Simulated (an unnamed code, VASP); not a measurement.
**AgBr: VASP beside the unnamed code**

One calculation is typed for both programs; each brings its own data sets and cutoff. How far apart do they land?

Calculated with the unnamed code; plane waves, with VASP 6.6.1 beside it; band structure at HSE06 and band structure at PBE0.

The database entry behind the starting cell differs from later determinations by our own check (about 0.6 % short of the room-temperature cell), so it need not match the best structure at ambient conditions.

**1. Set-up**

The structure is cubic, space group Fm-3m (No. 225). Conventional cell: a = 5.740 Å, b = 5.740 Å, c = 5.740 Å, α = 90.00°, β = 90.00°, γ = 90.00°. Ag has 6 Br at 2.87 Å nearest. Nearest to Br lie 6 Ag at 2.87 Å. Farther neighbours and most contacts between anions are not listed.

**2. VASP: band structure, HSE06**

The same path points are solved in both programs, so levels can be compared one by one.

Lines of VASP's logs that name or quote its potential files are left out.

File INCAR:

```
SYSTEM = AgBr
PREC = Accurate
ENCUT = 350
EDIFF = 1E-06
NELM = 100
ISMEAR = 0
SIGMA = 0.03
LREAL = .FALSE.
ALGO = Normal
LHFCALC = .TRUE.
AEXX = 0.25
GGA = PE
HFSCREEN = 0.2
LASPH = .TRUE.
NBANDS = 15
PRECFOCK = Fast
LORBIT = 11
LWAVE = .FALSE.
LCHARG = .FALSE.
KPAR = 4
```

File POSCAR:

```
AgBr
1.0
    0.0000000000      2.8701500000      2.8701500000
    2.8701500000      0.0000000000      2.8701500000
    2.8701500000      2.8701500000      0.0000000000
Ag Br
1 1
Direct
    0.0000000000      0.0000000000      0.0000000000
    0.5000000000      0.5000000000      0.5000000000
```

File KPOINTS:

```
Automatic mesh
0
Gamma
4 4 4
0 0 0
```

File KPOINTS_OPT:

```
Line mode
10
Line-mode
Reciprocal
  0.00000000   0.00000000   0.00000000 GAMMA
  0.50000000   0.00000000   0.50000000 X

  0.50000000   0.00000000   0.50000000 X
  0.50000000   0.25000000   0.75000000 W

  0.50000000   0.25000000   0.75000000 W
  0.37500000   0.37500000   0.75000000 K

  0.37500000   0.37500000   0.75000000 K
  0.00000000   0.00000000   0.00000000 GAMMA

  0.00000000   0.00000000   0.00000000 GAMMA
  0.50000000   0.50000000   0.50000000 L

  0.50000000   0.50000000   0.50000000 L
  0.62500000   0.25000000   0.62500000 U

  0.62500000   0.25000000   0.62500000 U
  0.50000000   0.25000000   0.75000000 W

  0.50000000   0.25000000   0.75000000 W
  0.50000000   0.50000000   0.50000000 L

  0.50000000   0.50000000   0.50000000 L
  0.37500000   0.37500000   0.75000000 K

  0.62500000   0.25000000   0.62500000 U
  0.50000000   0.00000000   0.50000000 X
```

PAW data sets: Ag and Br (PBE family, release 64).

Started as:

```bash
mpirun -np 4 vasp_std
```

Numbers of over 12 decimals in the logs are rounded to 6 here.

The log of the run:

```text
[banner, memory and clock lines left out]
running    4 mpi-ranks, on    1 nodes
 distrk:  each k-point on    1 cores,    4 groups
 distr:  one band on    1 cores,    1 groups

 POSCAR found type information on POSCAR AgBr
 POSCAR found :  2 types and       2 ions
 LDA part: xc-table for (Slater+PW92), standard interpolation
 found WAVECAR, reading the header
 POSCAR, INCAR and KPOINTS ok, starting setup
 FFT: planning ... GRIDC
 FFT: planning ... GRID_SOFT
 FFT: planning ... GRID
 reading WAVECAR
 the WAVECAR file was read successfully
 initial charge from wavefunction
 entering main loop
       N       E                     dE             d eps       ncg     rms          rms(c)
DAV:   1    -0.612236167061E+01   -0.61224E+01   -0.12084E+00   240   0.122E+01    0.282E+00
DAV:   2    -0.609190319321E+01    0.30458E-01   -0.14327E-01   247   0.504E+00    0.145E+00
DAV:   3    -0.608623772209E+01    0.56655E-02   -0.30978E-02   268   0.203E+00    0.860E-01
DAV:   4    -0.608604182294E+01    0.19590E-03   -0.20525E-03   240   0.379E-01    0.512E-01
DAV:   5    -0.608593100619E+01    0.11082E-03   -0.21421E-04   247   0.141E-01    0.301E-01
DAV:   6    -0.608591278999E+01    0.18216E-04   -0.63315E-05   268   0.617E-02    0.184E-01
DAV:   7    -0.608590584380E+01    0.69462E-05   -0.53389E-06   261   0.201E-02    0.110E-01
DAV:   8    -0.608590375379E+01    0.20900E-05   -0.22868E-06   268   0.138E-02    0.650E-02
DAV:   9    -0.608590358605E+01    0.16774E-06   -0.98769E-07   190   0.897E-03
   1 F= -.60859036E+01 E0= -.60859036E+01  d E =-.445408E-12
 Start KPOINTS_OPT (optional k-point list driver)
k-point batch [1-8\100]
       N       E                     dE             ncg
DAV:   1     0.583360690581E+03   -0.99318E+03      256
DAV:   2    -0.206675826416E+03   -0.79004E+03      261
DAV:   3    -0.242191050533E+03   -0.35515E+02      317
DAV:   4    -0.242576665652E+03   -0.38562E+00      317
DAV:   5    -0.242578514587E+03   -0.18489E-02      303
DAV:   6    -0.242578529595E+03   -0.15008E-04      289
DAV:   7    -0.242578529777E+03   -0.18166E-06      218
[...]
k-point batch [97-100\100]
       N       E                     dE             ncg
DAV:   1     0.235949425357E+04   -0.18028E+04      128
DAV:   2     0.196104528078E+04   -0.39845E+03      134
DAV:   3     0.194417894993E+04   -0.16866E+02      148
DAV:   4     0.194400388817E+04   -0.17506E+00      148
DAV:   5     0.194400273767E+04   -0.11505E-02      162
DAV:   6     0.194400272867E+04   -0.89931E-05      148
DAV:   7     0.194400272857E+04   -0.10669E-06      109
```

OUTCAR, selected parts (step 2):

```text
ion  position               nearest neighbor table
   1  0.000  0.000  0.000-   2 2.87   2 2.87   2 2.87   2 2.87   2 2.87   2 2.87
   2  0.500  0.500  0.500-   1 2.87   1 2.87   1 2.87   1 2.87   1 2.87   1 2.87

  LATTYP: Found a face centered cubic cell.
 ALAT       =     5.7403000000

 Subroutine GETGRP returns: Found 48 space group operations
 (whereof 48 operations were pure point group operations)

The static configuration has the point symmetry O_h .

 Found      8 irreducible k-points:

   k-points           NKPTS =      8   k-points in BZ     NKDIM =     64   number of bands    NBANDS=     15

   dimension x,y,z NGX =    28 NGY =   28 NGZ =   28
   dimension x,y,z NGXF=    56 NGYF=   56 NGZF=   56

   ENCUT  =  350.0 eV  25.72 Ry    5.07 a.u.   6.19  6.19  6.19*2*pi/ulx,y,z

   NELECT =      18.0000    total number of electrons

 k-points in reciprocal lattice and weights: Automatic mesh
   0.00000000  0.00000000  0.00000000       0.016
   0.25000000  0.00000000  0.00000000       0.125
   0.50000000  0.00000000  0.00000000       0.062
   0.25000000  0.25000000  0.00000000       0.094
   0.50000000  0.25000000  0.00000000       0.375
  -0.25000000  0.25000000  0.00000000       0.188
   0.50000000  0.50000000  0.00000000       0.047
  -0.25000000  0.50000000  0.25000000       0.094

  exchange ACFDT corr.  =         0.00000000  see jH, gK, PRB 81, 115126

 average (electrostatic) potential at core
       1 -67.3998       2 -58.2732

 E-fermi :   2.8428

 k-point     1 :       0.0000    0.0000    0.0000
  band No.  band energies     occupation
    ...
      5      -0.6243      2.00000
      6      -0.6243      2.00000
      7       0.8574      2.00000
      8       0.8574      2.00000
      9       0.8574      2.00000
     10       4.7256      0.00000
     11      14.0261      0.00000
     12      14.0261      0.00000
     13      14.0261      0.00000
     14      15.1661      0.00000
    ...

 k-point     2 :       0.2500    0.0000    0.0000
  band No.  band energies     occupation
    ...
      5      -0.4778      2.00000
      6      -0.4777      2.00000
      7       0.0982      2.00000
      8       1.9232      2.00000
      9       1.9232      2.00000
     10       6.9325      0.00000
     11      11.3276      0.00000
     12      12.4237      0.00000
     13      12.4237      0.00000
     14      15.4436      0.00000
    ...

 k-point     3 :       0.5000    0.0000    0.0000
  band No.  band energies     occupation
    ...
      5      -0.3225      2.00000
      6      -0.3225      2.00000
      7       0.1679      2.00000
      8       2.7012      2.00000
      9       2.7012      2.00000
     10       7.6792      0.00000
     11      10.9018      0.00000
     12      10.9018      0.00000
     13      11.1180      0.00000
     14      16.4377      0.00000
    ...

  energy-cutoff  :      350.00
  volume of cell :       47.29
      direct lattice vectors                 reciprocal lattice vectors
     0.000000000  2.870150000  2.870150000    -0.174206923  0.174206923  0.174206923
     2.870150000  0.000000000  2.870150000     0.174206923 -0.174206923  0.174206923
     2.870150000  2.870150000  0.000000000     0.174206923  0.174206923 -0.174206923

 POSITION                                       TOTAL-FORCE (eV/Angst)
 -----------------------------------------------------------------------------------
      0.00000      0.00000      0.00000         0.000000     -0.000000      0.000000
      2.87015      2.87015      2.87015        -0.000000      0.000000     -0.000000
 -----------------------------------------------------------------------------------
    total drift:                               -0.000000     -0.000000     -0.000000

  FREE ENERGIE OF THE ION-ELECTRON SYSTEM (eV)
  ---------------------------------------------------
  free  energy   TOTEN  =        -6.0859035861 eV

  energy  without entropy=       -6.0859035861  energy(sigma->0) =       -6.08590359

 total charge
# of ion       s       p       d       tot
------------------------------------------
    1        0.201   0.143   9.419   9.764
    2        1.606   3.261   0.022   4.889
--------------------------------------------------
tot          1.807   3.404   9.441  14.652

[... 3 further parts left out ...]
```

The k-mesh is coarse for exact exchange; levels may shift by about 0.1 eV on a finer one.

**3. The unnamed code: band structure, HSE06**

The unnamed code runs on its default PAW (the set named soft_2) files.

The same cell, functional, mesh and smearing now go to the unnamed code, which takes its cutoff from its data sets.

File input.yaml:

```yaml
crystal:
  lattice:
    - [0.0, 2.87015, 2.87015]
    - [2.87015, 0.0, 2.87015]
    - [2.87015, 2.87015, 0.0]
  atoms:
    - { symbol: Ag, position: [0.0, 0.0, 0.0] }
    - { symbol: Br, position: [0.5, 0.5, 0.5] }
hamiltonian:
  xc: { exchange: pbe, correlation: pbe, exx: { coeff: 0.25, omega: 0.2 } }
  pseudopotentials: { kind: paw }
kpoints:
  mp_grid: { grid: [4, 4, 4] }
  band_path:
    path:
      - [0.0, 0.0, 0.0]
      - [0.5, 0.0, 0.5]
      - [0.5, 0.22222, 0.72222]
      - [0.40278, 0.34722, 0.75]
      - [0.125, 0.125, 0.25]
      - [0.27778, 0.27778, 0.27778]
      - [0.5, 0.5, 0.5]
      - [0.55556, 0.38889, 0.55556]
      - [0.58333, 0.25, 0.66667]
      - [0.5, 0.30556, 0.69444]
      - [0.48611, 0.48611, 0.52778]
      - [0.625, 0.25, 0.625]
      - [0.5, 0.0, 0.5]
    npoints: 1
scf:
  occupations: { method: gaussian, width: 0.03 }
  n_extra_bands: 7
output:
  forces: true
  stress: true
  eigenvalues: true
  write_density: true
  write_potential: true
  elf: true
  volumetric_format: npy
```

Started as:

```bash
dft run input.yaml --threads 4 --pin off --max-ram 9216MiB --backend cpu --events-out ev --progress --plain --runs-dir out
```

The log of the run:

```text
Warning: output.stress: scf.convergence.dr2_threshold = 1e-7 eV (the SCF's general default) is looser than the 2e-10 eV advised for a printed stress (1e-10 eV for each atom of the cell: 2). What an SCF threshold leaves in a stress goes as its square root, and in the free energy as the threshold itself, and one threshold admits the most on a small cell: [figures from the program's tests cut] Set scf.convergence.dr2_threshold to 2e-10 eV or tighter. The threshold is an SCF's pass mark: one that does not reach it within its budget of iterations ends unconverged, or closes short of it on a stop that the run arms, and scf.convergence.dr2_threshold's page says what that costs each kind of run
Warning: output.stress: scf.exx.energy_threshold = 1e-6 eV is looser than the 2e-8 eV advised for a stress under a hybrid functional (1e-8 eV for each atom of the cell: 2). Every SCF of the exchange loop can meet its threshold on dr2 while the loop round them stops early: no threshold on dr2 bounds what that leaves in the stress. Set scf.exx.energy_threshold to 2e-8 eV or tighter. The threshold is the loop's pass mark: a loop that does not reach it within its budget of cycles ends unconverged, and scf.exx.energy_threshold's page has the law
scf.n_extra_bands = 7 over 13 filled bands (N_el = 26.0): the run solves 20 bands
Engine: dft, aarch64-unknown-linux-gnu
Pseudopotentials: kind: paw
Pseudopotential: Ag, paw, valence charge 19, recommended cutoff 420 eV (normal), Ag.paw
Pseudopotential: Br, paw, valence charge 7, recommended cutoff 420 eV (normal), Br.paw
Functional definition: unnamed
  parameter a_1 = 0.25
  parameter omega_1 = 0.2/angstrom
  exchange = pbe_x + (-a_1)*pbe_x_sr(omega_1) + a_1*exact_x_sr(omega_1)
  correlation = pbe_c
Crystal: 2 atoms, lattice volume = 47.287 Å³
Basis set: ecut = 420 eV, 941 PW (Γ), exchange–correlation on 60×60×60 points (8 copies of the dense FFT grid, shifted against one another)
Bands: 20, of which v1, the nominal top of the filled ones, is band 13 counted from 1 (12 counted from 0)
Symmetry: 48 space group operations
Space group: Fm-3m (ITA 225), of the structure as read, at distance tolerance 3.6e-5 Å
k-points: 8 of 64
Non-local potential: Ag, projectors of the file, l = 0: 3, l = 1: 2, l = 2: 2, l = 3: 1
Non-local potential: Br, projectors of the file, l = 0: 2, l = 1: 2, l = 2: 2
PAW form: soft (Blöchl's): semilocal exchange-correlation on the pseudo side does not see the compensation charge
PAW frozen core: Ag, regenerated for the run's functional, and the local potential with it (the file was generated under x = pbe(κ = 0.804, μ = 0.219515), c = pbe(β = 0.066725))
PAW frozen core: Br, regenerated for the run's functional, and the local potential with it (the file was generated under x = pbe(κ = 0.804, μ = 0.219515), c = pbe(β = 0.066725))
PAW one-centre angular grid: Ag, 590 points (default); XC on 96 Gauss nodes
PAW one-centre angular grid: Br, 110 points (default); XC on 64 Gauss nodes
Initial density: superposition of atomic densities (neutral atoms: chi_scale 0, normalization atom), corrected by the library's trained network
Initial wavefunctions: pseudopotential atomic-orbital guess
Functional: x = pbe(κ = 0.804, μ = 0.219515), c = pbe(β = 0.066725), warm-up for x = pbe(κ = 0.804, μ = 0.219515) + 0.25 (exact − pbe) at short range (hse, ω = 0.2 Å⁻¹), c = pbe(β = 0.066725)
SCF iter   1: F=—  HF=-10374.320929 eV  |F-HF|=—  |Δ(HF+E_count)|=         —  Δρ=1.45e-3  dr2=7.57e-4  ethr=1.77e-3  ⟨swp⟩=10.0  Hψ=758  notcnv=0
preconditioner: auto → none  [insulator: Δε(μ)=0.650 eV  Ē_g=13.310 eV  σ=0.030 eV  W_gap=1.00  n_scr=14 (ndim 8)  ℏωp=22.9 eV  f_vac=0.022  D(μ)=0.00/eV (n_scr^D=0)]
iter 2 solved again at ethr=2.39e-7 eV; its pass at ethr=2.91e-6 eV (dr2=6.21e-5 eV) is discarded
SCF iter   2: F=—  HF=-10374.320989 eV  |F-HF|=—  |Δ(HF+E_count)|=   6.01e-5  Δρ=4.13e-4  dr2=6.18e-5  ethr=2.39e-7  ⟨swp⟩=2.1  Hψ=707  notcnv=0  defer=1
SCF iter   3: F=-10374.320998 eV  HF=-10374.320994 eV  |F-HF|=3.75e-6  |Δ(HF+E_count)|=   5.41e-6  Δρ=1.93e-4  dr2=1.10e-5  ethr=2.38e-7  ⟨swp⟩=3.0  Hψ=314  notcnv=0
SCF 1 stopped early in 3 iterations: F = -10374.320998 eV  dr2 = 1.10e-5
  greatest PAW one-centre occupation: 1.000 electrons in one spin orbital (limit 2), on the Ag atom at site 0 (counted from 0), in its partial waves of l = 0
Initial density: handed on by an earlier stage of this run
Initial wavefunctions: those handed on with the density
Functional: x = pbe(κ = 0.804, μ = 0.219515) + 0.25 (exact − pbe) at short range (hse, ω = 0.2 Å⁻¹), c = pbe(β = 0.066725)
Exchange kernel: α = 0.2500, screened, ω = 0.2000 Å⁻¹, Wigner–Seitz truncation, v(0) = 1105.4051 eV·Å³, q-mesh 4×4×4, nearest image of the exchange supercell L = 16.24 Å, pair-density grid 15×15×15, without the augmentation charges, whose exchange is taken in its separable form by FFT convolution over the k-point mesh (sized by the pseudopotential files, 24×24×24 at the most), smooth part of the exact exchange by density-matrix convolution
Frozen-core exchange: fock
SCF iter   1: F=—  HF=-10379.721265 eV  |F-HF|=—  |Δ(HF+E_count)|=         —  Δρ=9.28e-3  dr2=4.11e-2  ethr=4.23e-7  ⟨swp⟩=6.4  Hψ=755  notcnv=0
preconditioner: auto → none  [insulator: Δε(μ)=2.049 eV  Ē_g=15.375 eV  σ=0.030 eV  W_gap=1.00  n_scr=14 (ndim 8)  ℏωp=22.9 eV  f_vac=0.022  D(μ)=0.00/eV (n_scr^D=0)]
SCF iter   2: F=—  HF=-10379.710796 eV  |F-HF|=—  |Δ(HF+E_count)|=   1.05e-2  Δρ=3.80e-3  dr2=4.85e-3  ethr=4.23e-7  ⟨swp⟩=5.0  Hψ=532  notcnv=0
SCF iter   3: F=—  HF=-10379.717551 eV  |F-HF|=—  |Δ(HF+E_count)|=   6.76e-3  Δρ=2.10e-3  dr2=1.61e-3  ethr=4.23e-7  ⟨swp⟩=4.4  Hψ=471  notcnv=0
SCF iter   4: F=—  HF=-10379.717203 eV  |F-HF|=—  |Δ(HF+E_count)|=   3.48e-4  Δρ=8.07e-4  dr2=1.91e-4  ethr=4.23e-7  ⟨swp⟩=3.0  Hψ=340  notcnv=0
SCF iter   5: F=—  HF=-10379.717413 eV  |F-HF|=—  |Δ(HF+E_count)|=   2.10e-4  Δρ=3.58e-4  dr2=5.50e-5  ethr=4.23e-7  ⟨swp⟩=3.1  Hψ=322  notcnv=0
SCF iter   6: F=-10379.717397 eV  HF=-10379.717397 eV  |F-HF|=1.39e-7  |Δ(HF+E_count)|=   1.55e-5  Δρ=2.52e-5  dr2=2.35e-6  ethr=2.03e-7  ⟨swp⟩=3.0  Hψ=314  notcnv=0
SCF 2 stopped early in 6 iterations: F = -10379.717397 eV  dr2 = 2.35e-6
  greatest PAW one-centre occupation: 1.001 electrons in one spin orbital (limit 2), on the Ag atom at site 0 (counted from 0), in its partial waves of l = 1
hybrid outer 1: dexx = +9.500e-3 eV, tail = 1.99e-5 eV
Exchange kernel: α = 0.2500, screened, ω = 0.2000 Å⁻¹, Wigner–Seitz truncation, v(0) = 1105.4051 eV·Å³, q-mesh 4×4×4, nearest image of the exchange supercell L = 16.24 Å, pair-density grid 15×15×15, without the augmentation charges, whose exchange is taken in its separable form by FFT convolution over the k-point mesh (sized by the pseudopotential files, 24×24×24 at the most), smooth part of the exact exchange by density-matrix convolution
Frozen-core exchange: fock
SCF iter   1: F=—  HF=-10379.717684 eV  |F-HF|=—  |Δ(HF+E_count)|=         —  Δρ=5.23e-5  dr2=3.17e-7  ethr=3.83e-7  ⟨swp⟩=4.8  Hψ=451  notcnv=0
preconditioner: auto → none  [insulator: Δε(μ)=2.053 eV  Ē_g=15.282 eV  σ=0.030 eV  W_gap=1.00  n_scr=14 (ndim 8)  ℏωp=22.9 eV  f_vac=0.026  D(μ)=0.00/eV (n_scr^D=0)]
SCF iter   2: F=—  HF=-10379.717684 eV  |F-HF|=—  |Δ(HF+E_count)|=   2.72e-9  Δρ=1.63e-5  dr2=4.75e-8  ethr=1.19e-9  ⟨swp⟩=3.4  Hψ=334  notcnv=0
SCF iter   3: F=-10379.717684 eV  HF=-10379.717684 eV  |F-HF|=7.89e-10  |Δ(HF+E_count)|=   1.54e-8  Δρ=3.17e-6  dr2=1.01e-8  ethr=1.50e-10  ⟨swp⟩=3.0  Hψ=296  notcnv=0
SCF 3 converged in 3 iterations: F = -10379.717684 eV  dr2 = 1.01e-8
  Residual-converged pass: ⟨swp⟩=3.0  Hψ=327  notcnv=0  max |occ|·‖R‖ = 2.4e-6 eV (tolerance 2.4e-6 eV)  dr2=1.01e-8  dr2_onsite=3.18e-10  max |Δocc| = 0.0e0
hybrid outer 2: dexx = +2.543e-7 eV, tail = 3.47e-8 eV, Δε = 1.45e-3 eV (about 5.86e-5 eV left of the loop's levels)
NSCF: frozen V_eff on 13 k-points
hybrid SCF converged: 2 outer / 9 inner (+3 warm-up), last move |dexx| = 2.54e-7 eV, tail = 3.47e-8 eV
Stability not checked: this state was not tested for a lower state beside it, because the functional holds exact exchange (a hybrid, or Hartree-Fock), whose exchange loop this test does not read (fock_operator; see scf.lower_state_search)
Free energy (F): -10379.717684 eV
Frozen-core exchange: fock
Harris-Foulkes:  -10379.717684 eV  (|F-HF|=7.89e-10)
Internal energy: -10379.717684 eV  (E = F + TS)
E sigma→0 (E₀):  -10379.717684 eV
Fermi energy:    8.319223 eV
--- Per-component energies (eV) ---
  E_band       = -419.108087
  E_kinetic    = 663.054507
  E_local      = -3331.983672  (includes V_loc(G=0)·N_el)
  E_nonlocal   = 155.225625
  E_hartree    = 1462.383501
  E_xc         = -353.995946
  E_vxc        = -266.865160  (∫ρ·V_xc dr)
  E_exx        = -93.984859  (= α·E_x^exact, valence–valence)
  E_paw        = -6158.156406  (= ΣΔE_a)
  E_vpaw       = -375.339892  (= ΣTr[D̂ρ^β])
  E_aug_tail   = 0.000321  (compensation charges beyond the density's cutoff)
  E_ewald      = -2721.318514
  E_core_change = -0.942241  (= ΣΔE_core)
  E_smearing   = -0.000000  (= −TS)
  E_closure    = 0.000000  (closes the sum)
  Σ components = -10379.717684   (vs F -10379.717684, Δ=0.00e0)
--- Forces (eV/Å), atoms counted from 1 ---
  atom   1  Ag    -0.00000000     0.00000000    -0.00000000
  atom   2  Br     0.00000000     0.00000000     0.00000000
  max |Σ_I F_I| component: 2.24e-30 eV/Å
--- Stress (GPa, compression-positive) ---
        2.236326       0.000000       0.000000
        0.000000       2.236326       0.000000
       -0.000000       0.000000       2.236326
  P = ⅓ Tr σ = 2.2363 GPa (22.363 kbar)
--- Band table (eV; the first three rows and the last of 8) ---
  k-point 0: bands = [... 9 lower, 3.9416, 5.4603, 5.4603, 5.4603, 9.3453, 18.6333, 18.6333, 18.6333, ... 3 higher]
  k-point 1: bands = [... 9 lower, 4.0870, 4.6783, 6.5161, 6.5161, 11.5472, 15.9254, 17.0260, 17.0260, ... 3 higher]
  k-point 2: bands = [... 9 lower, 4.2425, 4.7408, 7.2923, 7.2923, 12.2831, 15.5015, 15.5015, 15.7253, ... 3 higher]
  k-point 7: bands = [... 9 lower, 4.3506, 4.6365, 4.6365, 5.6627, 12.5631, 15.9715, 16.3544, 16.3544, ... 3 higher]
```

Elapsed: 14 s, on 4 threads of Arm Neoverse V2, shared host; peak memory 0.64 GiB.

In the SCF lines HF is the Harris–Foulkes energy and dr2 the Hartree energy of the density residual, in eV; the loop may stop once dr2 is under the threshold and the program's other checks hold. Hψ counts applications of the Hamiltonian.

(Part 1 of 2 ends here.)

[Lines on the potential files, build, host, timing and source positions are cut from VASP's logs without a mark.]

[Logs are printed without paths, hosts, clocks, repeated set-up lines and the standing remarks that a program may print on its own settings, such as how far it seeks lower states.]

[Hosts, paths, dates, database ids (printed as entryN), source tags and the programs' standing remarks are cut or masked in the printed files.]
